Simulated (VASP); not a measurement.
## VASP inputs for MgTlF3 (strained database structure)

INCAR

```
GGA = PE
SIGMA = 0.02
ISIF = 2
ISMEAR = -1
NSW = 0
IBRION = -1
NBANDS = 26
PREC = Accurate
ENCUT = 520
LCHARG = .FALSE.
EDIFF = 1E-7
NELM = 120
LASPH = .TRUE.
LWAVE = .FALSE.
LREAL = .FALSE.
```

KPOINTS

```
KPOINTS created by Atomic Simulation Environment
0
Gamma
6 6 6
0 0 0
```

KPOINTS_OPT

```
special points
6
Reciprocal
0.0000000000 0.0000000000 0.0000000000 1
0.0000000000 0.4999996112 0.0000000087 1
0.5000007775 0.4999996112 0.0000000087 1
0.5000007775 0.4999996112 0.4999996200 1
-0.5000000000 0.0364580000 0.0364580000 1
0.5000000000 0.0000000000 0.0000000000 1
```

POSCAR

```
Mg Tl F
 1.0000000000000000
     4.0795896515000001    0.0000000000000000    0.0000000000000000
     0.0000000000000000    2.9770091130999998    2.8846988034000001
     0.0000000000000000   -2.9770091130999998    2.8846988034000001
 Mg  Tl  F
   1   1   3
Cartesian
  0.0000000000000000 -0.0000000000000001  2.8731429734630263
  2.0397948257499996  0.0000000000000000  5.7578032424794703
  2.0397948257499996  0.0000000000000001  2.8732038440694163
  0.0000000000000000  1.4885036211737364  4.3155506789644225
  0.0000000000000000 -1.4885036211737364  4.3155506789644216
```

VASP ran with the recommended PBE PAW datasets (36 valence electrons in the cell).

Q: Estimate the main results of this run.

A: gap between bands v and c 4.14 eV; least direct gap 4.14 eV; pressure 0.9 GPa.

Band v is the last that the valence electrons fill when counted band by band, and c is the next. Levels in eV from the top of v:

| point | v−1 | v | c | c+1 |
| --- | --- | --- | --- | --- |
| Γ | -2.23 | -2.15 | 8.13 | 8.56 |
| X | -2.11 | -0.08 | 4.20 | 8.03 |
| M | -1.73 | -0.06 | 5.58 | 5.68 |
| R | -1.75 | -1.71 | 6.98 | 6.99 |

Time and hardware: the PBE single point behind this (5 atoms in its input) took 59 s (wall time) on one MPI rank of Intel Xeon Platinum 8488C. Launch command: `mpirun -np 1 vasp_std`. The host was shared with other jobs.
